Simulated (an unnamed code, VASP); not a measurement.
# Cross-check of MgTe between VASP and the unnamed code, part 2 of 2

One calculation is typed for both programs; each brings its own data sets and cutoff. How far apart do they land? The cell is taken from a series of VASP runs on this material, whose earlier steps may have relaxed, scaled or displaced it; both programs get it as it stands.

VASP 6.6.1 and the unnamed code.

So far: The structure; the unnamed code: band structure, HSE06.

### Step 3. VASP: band structure, HSE06

Level of this step: HSE06; plane waves and PAW (Te, Mg) (VASP).

The same cell, functional, mesh and smearing now go to VASP, with its own data sets and cutoff.

Lines of VASP's logs that name or quote its potential files are left out.

The run reads the wave functions of an earlier VASP run, which isn't shown here.

File INCAR:

```
SYSTEM = MgTe
PREC = Accurate
ENCUT = 350
EDIFF = 1E-06
NELM = 100
ISMEAR = 0
SIGMA = 0.03
LREAL = .FALSE.
ALGO = Normal
LHFCALC = .TRUE.
AEXX = 0.25
GGA = PE
HFSCREEN = 0.2
LASPH = .TRUE.
NBANDS = 10
PRECFOCK = Fast
LORBIT = 11
LWAVE = .FALSE.
LCHARG = .FALSE.
KPAR = 4
```

File POSCAR:

```
MgTe
1.0
    0.0000000000      3.2319988239      3.2319988239
    3.2319988239      0.0000000000      3.2319988239
    3.2319988239      3.2319988239      0.0000000000
Te Mg
1 1
Direct
    0.2500000000      0.2500000000      0.2500000000
    0.0000000000      0.0000000000      0.0000000000
```

File KPOINTS:

```
Automatic mesh
0
Gamma
4 4 4
0 0 0
```

File KPOINTS_OPT:

```
Line mode
10
Line-mode
Reciprocal
  0.00000000   0.00000000   0.00000000 GAMMA
  0.50000000   0.00000000   0.50000000 X

  0.50000000   0.00000000   0.50000000 X
  0.50000000   0.25000000   0.75000000 W

  0.50000000   0.25000000   0.75000000 W
  0.37500000   0.37500000   0.75000000 K

  0.37500000   0.37500000   0.75000000 K
  0.00000000   0.00000000   0.00000000 GAMMA

  0.00000000   0.00000000   0.00000000 GAMMA
  0.50000000   0.50000000   0.50000000 L

  0.50000000   0.50000000   0.50000000 L
  0.62500000   0.25000000   0.62500000 U

  0.62500000   0.25000000   0.62500000 U
  0.50000000   0.25000000   0.75000000 W

  0.50000000   0.25000000   0.75000000 W
  0.50000000   0.50000000   0.50000000 L

  0.50000000   0.50000000   0.50000000 L
  0.37500000   0.37500000   0.75000000 K

  0.62500000   0.25000000   0.62500000 U
  0.50000000   0.00000000   0.50000000 X
```

The projector-augmented-wave data sets are Te and Mg (PBE family, release 64).

The run is started by

```console
$ mpirun -np 4 vasp_std
```

Numbers of over 12 decimals in the logs are rounded to 6 here.

The log of the run:

```text
[banner, memory and clock lines left out]
running    4 mpi-ranks, on    1 nodes
 distrk:  each k-point on    1 cores,    4 groups
 distr:  one band on    1 cores,    1 groups

 POSCAR found type information on POSCAR TeMg
 POSCAR found :  2 types and       2 ions
 LDA part: xc-table for (Slater+PW92), standard interpolation
 found WAVECAR, reading the header
 POSCAR, INCAR and KPOINTS ok, starting setup
 FFT: planning ... GRIDC
 FFT: planning ... GRID_SOFT
 FFT: planning ... GRID
 reading WAVECAR
 the WAVECAR file was read successfully
 initial charge from wavefunction
 entering main loop
       N       E                     dE             d eps       ncg     rms          rms(c)
DAV:   1    -0.754585763499E+01   -0.75459E+01   -0.13672E+00   160   0.725E+00    0.101E+01
DAV:   2    -0.755368614267E+01   -0.78285E-02   -0.26777E-02   184   0.123E+00    0.681E+00
DAV:   3    -0.755280378329E+01    0.88236E-03   -0.59712E-04   178   0.145E-01    0.414E+00
DAV:   4    -0.755246582394E+01    0.33796E-03   -0.25338E-04   176   0.752E-02    0.247E+00
DAV:   5    -0.755236956457E+01    0.96259E-04   -0.92069E-05   180   0.451E-02    0.147E+00
DAV:   6    -0.755234452340E+01    0.25041E-04   -0.25114E-05   174   0.249E-02    0.878E-01
DAV:   7    -0.755234001538E+01    0.45080E-05   -0.76573E-06   182   0.147E-02    0.521E-01
DAV:   8    -0.755234055419E+01   -0.53882E-06   -0.28843E-06   184   0.948E-03
   1 F= -.75523406E+01 E0= -.75523406E+01  d E =-.301319E-18
 Start KPOINTS_OPT (optional k-point list driver)
k-point batch [1-8\100]
       N       E                     dE             ncg
DAV:   1     0.103186419278E+03   -0.54309E+03      160
DAV:   2    -0.111709826511E+03   -0.21490E+03      206
DAV:   3    -0.129327823648E+03   -0.17618E+02      184
DAV:   4    -0.129623556369E+03   -0.29573E+00      196
DAV:   5    -0.129630175190E+03   -0.66188E-02      192
DAV:   6    -0.129630374217E+03   -0.19903E-03      202
DAV:   7    -0.129630378275E+03   -0.40584E-05      180
DAV:   8    -0.129630378413E+03   -0.13738E-06      112
[...]
k-point batch [97-100\100]
       N       E                     dE             ncg
DAV:   1     0.787848997220E+03   -0.87350E+03       80
DAV:   2     0.701065487193E+03   -0.86784E+02       90
DAV:   3     0.695413252004E+03   -0.56522E+01      120
DAV:   4     0.695322441010E+03   -0.90811E-01      114
DAV:   5     0.695321525192E+03   -0.91582E-03      124
DAV:   6     0.695321519648E+03   -0.55434E-05      116
DAV:   7     0.695321519599E+03   -0.49011E-07      122
```

Parts of OUTCAR (step 3):

```text
ion  position               nearest neighbor table
   1  0.250  0.250  0.250-   2 2.80   2 2.80   2 2.80   2 2.80
   2  0.000  0.000  0.000-   1 2.80   1 2.80   1 2.80   1 2.80

  LATTYP: Found a face centered cubic cell.
 ALAT       =     6.4639976478

 Subroutine GETGRP returns: Found 24 space group operations
 (whereof 24 operations were pure point group operations)

The static configuration has the point symmetry T_d .

 Found      8 irreducible k-points:

   k-points           NKPTS =      8   k-points in BZ     NKDIM =     64   number of bands    NBANDS=     10

   dimension x,y,z NGX =    28 NGY =   28 NGZ =   28
   dimension x,y,z NGXF=    56 NGYF=   56 NGZF=   56

   ENCUT  =  350.0 eV  25.72 Ry    5.07 a.u.   6.97  6.97  6.97*2*pi/ulx,y,z

   NELECT =       8.0000    total number of electrons

 k-points in reciprocal lattice and weights: Automatic mesh
   0.00000000  0.00000000  0.00000000       0.016
   0.25000000  0.00000000  0.00000000       0.125
   0.50000000  0.00000000  0.00000000       0.062
   0.25000000  0.25000000  0.00000000       0.094
   0.50000000  0.25000000  0.00000000       0.375
  -0.25000000  0.25000000  0.00000000       0.188
   0.50000000  0.50000000  0.00000000       0.047
  -0.25000000  0.50000000  0.25000000       0.094

  exchange ACFDT corr.  =         0.00000000  see jH, gK, PRB 81, 115126

 average (electrostatic) potential at core
       1 -86.9928       2 -34.8816

 E-fermi :   1.4850

 k-point     1 :       0.0000    0.0000    0.0000
  band No.  band energies     occupation
      1      -9.7966      2.00000
      2       1.3062      2.00000
      3       1.3062      2.00000
      4       1.3062      2.00000
      5       4.4971      0.00000
      6       7.6955      0.00000
      7       7.6955      0.00000
      8       7.6955      0.00000
      9      10.9378      0.00000
    ...

 k-point     2 :       0.2500    0.0000    0.0000
  band No.  band energies     occupation
      1      -9.4921      2.00000
      2      -0.7976      2.00000
      3       1.0617      2.00000
      4       1.0617      2.00000
      5       5.5770      0.00000
      6       8.0415      0.00000
      7       8.0415      0.00000
      8       8.3434      0.00000
      9      10.3641      0.00000
    ...

 k-point     3 :       0.5000    0.0000    0.0000
  band No.  band energies     occupation
      1      -9.1276      2.00000
      2      -2.1864      2.00000
      3       0.8512      2.00000
      4       0.8512      2.00000
      5       5.3368      0.00000
      6       7.7384      0.00000
      7       7.7384      0.00000
      8       9.6110      0.00000
      9      12.1624      0.00000
    ...

  energy-cutoff  :      350.00
  volume of cell :       67.52
      direct lattice vectors                 reciprocal lattice vectors
     0.000000000  3.231998824  3.231998824    -0.154703027  0.154703027  0.154703027
     3.231998824  0.000000000  3.231998824     0.154703027 -0.154703027  0.154703027
     3.231998824  3.231998824  0.000000000     0.154703027  0.154703027 -0.154703027

 POSITION                                       TOTAL-FORCE (eV/Angst)
 -----------------------------------------------------------------------------------
      1.61600      1.61600      1.61600         0.000000      0.000000      0.000000
      0.00000      0.00000      0.00000        -0.000000     -0.000000     -0.000000
 -----------------------------------------------------------------------------------
    total drift:                               -0.000004      0.000003     -0.000001

  FREE ENERGIE OF THE ION-ELECTRON SYSTEM (eV)
  ---------------------------------------------------
  free  energy   TOTEN  =        -7.5523405542 eV

  energy  without entropy=       -7.5523405542  energy(sigma->0) =       -7.55234055

 total charge
# of ion       s       p       d       tot
------------------------------------------
    1        1.297   2.320   0.010   3.627
    2        0.167   0.128   0.024   0.319
--------------------------------------------------
tot          1.464   2.448   0.033   3.946

[... 3 further parts left out ...]
```

### Step 4. Side by side

Known differences besides the potentials themselves: exact exchange at q = 0 is treated differently, which shows on coarse meshes; VASP keeps PBE cores, the unnamed code makes them for the functional; the data sets hold 26 valence electrons in the unnamed code (default PAW (the set named soft_2) files) and 8 in VASP; the cutoff is 420 eV in the unnamed code and 350 eV in VASP; VASP takes a coarser grid for exact exchange (PRECFOCK = Fast). Total energies have different zeros and are not compared.

Both answers:

```tsv
quantity	unnamed code	VASP	difference
gap over the path points (eV)	3.299	3.191	+0.108
```

Levels at points of the path, from each program's valence-band top (eV; 3 filled, then empty):

```tsv
k (reciprocal lattice)	unnamed code	VASP
0.000 0.000 0.000	0.00 0.00 0.00 3.30 6.40 6.40	0.00 0.00 0.00 3.19 6.39 6.39
0.500 0.000 0.500	-3.30 -1.28 -1.28 3.59 4.36 10.80	-3.31 -1.28 -1.28 3.59 4.36 10.82
0.500 0.222 0.722	-2.92 -1.99 -1.53 5.26 6.41 7.32	-2.93 -1.99 -1.54 5.28 6.39 7.29
0.403 0.347 0.750	-3.01 -2.07 -1.09 4.36 6.13 8.49	-3.02 -2.08 -1.09 4.36 6.13 8.47
0.125 0.125 0.250	-1.48 -0.51 -0.08 4.62 6.11 6.71	-1.49 -0.51 -0.08 4.53 6.10 6.70
0.278 0.278 0.278	-2.36 -0.28 -0.28 4.32 6.72 6.72	-2.37 -0.28 -0.28 4.25 6.71 6.71
0.556 0.389 0.556	-3.30 -1.25 -0.64 4.79 6.04 7.11	-3.31 -1.26 -0.65 4.76 6.04 7.10
0.583 0.250 0.667	-3.00 -2.06 -1.16 4.50 6.16 8.23	-3.01 -2.06 -1.16 4.50 6.15 8.20
0.500 0.306 0.694	-2.94 -2.04 -1.29 5.33 6.30 7.24	-2.95 -2.04 -1.30 5.34 6.27 7.23
0.486 0.486 0.528	-3.48 -0.52 -0.47 4.16 6.36 6.48	-3.48 -0.52 -0.47 4.11 6.36 6.48
```

Among the levels compared at these points, filled levels agree within 11 meV and empty ones within 108 meV.

### Step 5. Results

```
difference in gap over the path points (band structure, HSE06) : 0.11 eV
```

What this shows: The difference in gap over the path points is 0.11 eV (band structure, HSE06), beyond the 0.08 eV picked in this series as the mark of a large difference. Such differences can come from data sets, numerical settings and the points named under the comparisons, not from the functional's error against experiment.

[Lines on the potential files, build, host, timing and source positions are cut from VASP's logs without a mark.]

[Logs are printed without paths, hosts, clocks, repeated set-up lines and the standing remarks that a program may print on its own settings, such as how far it seeks lower states.]

[Hosts, paths, dates, database ids (printed as entryN), source tags and the programs' standing remarks are cut or masked in the printed files.]
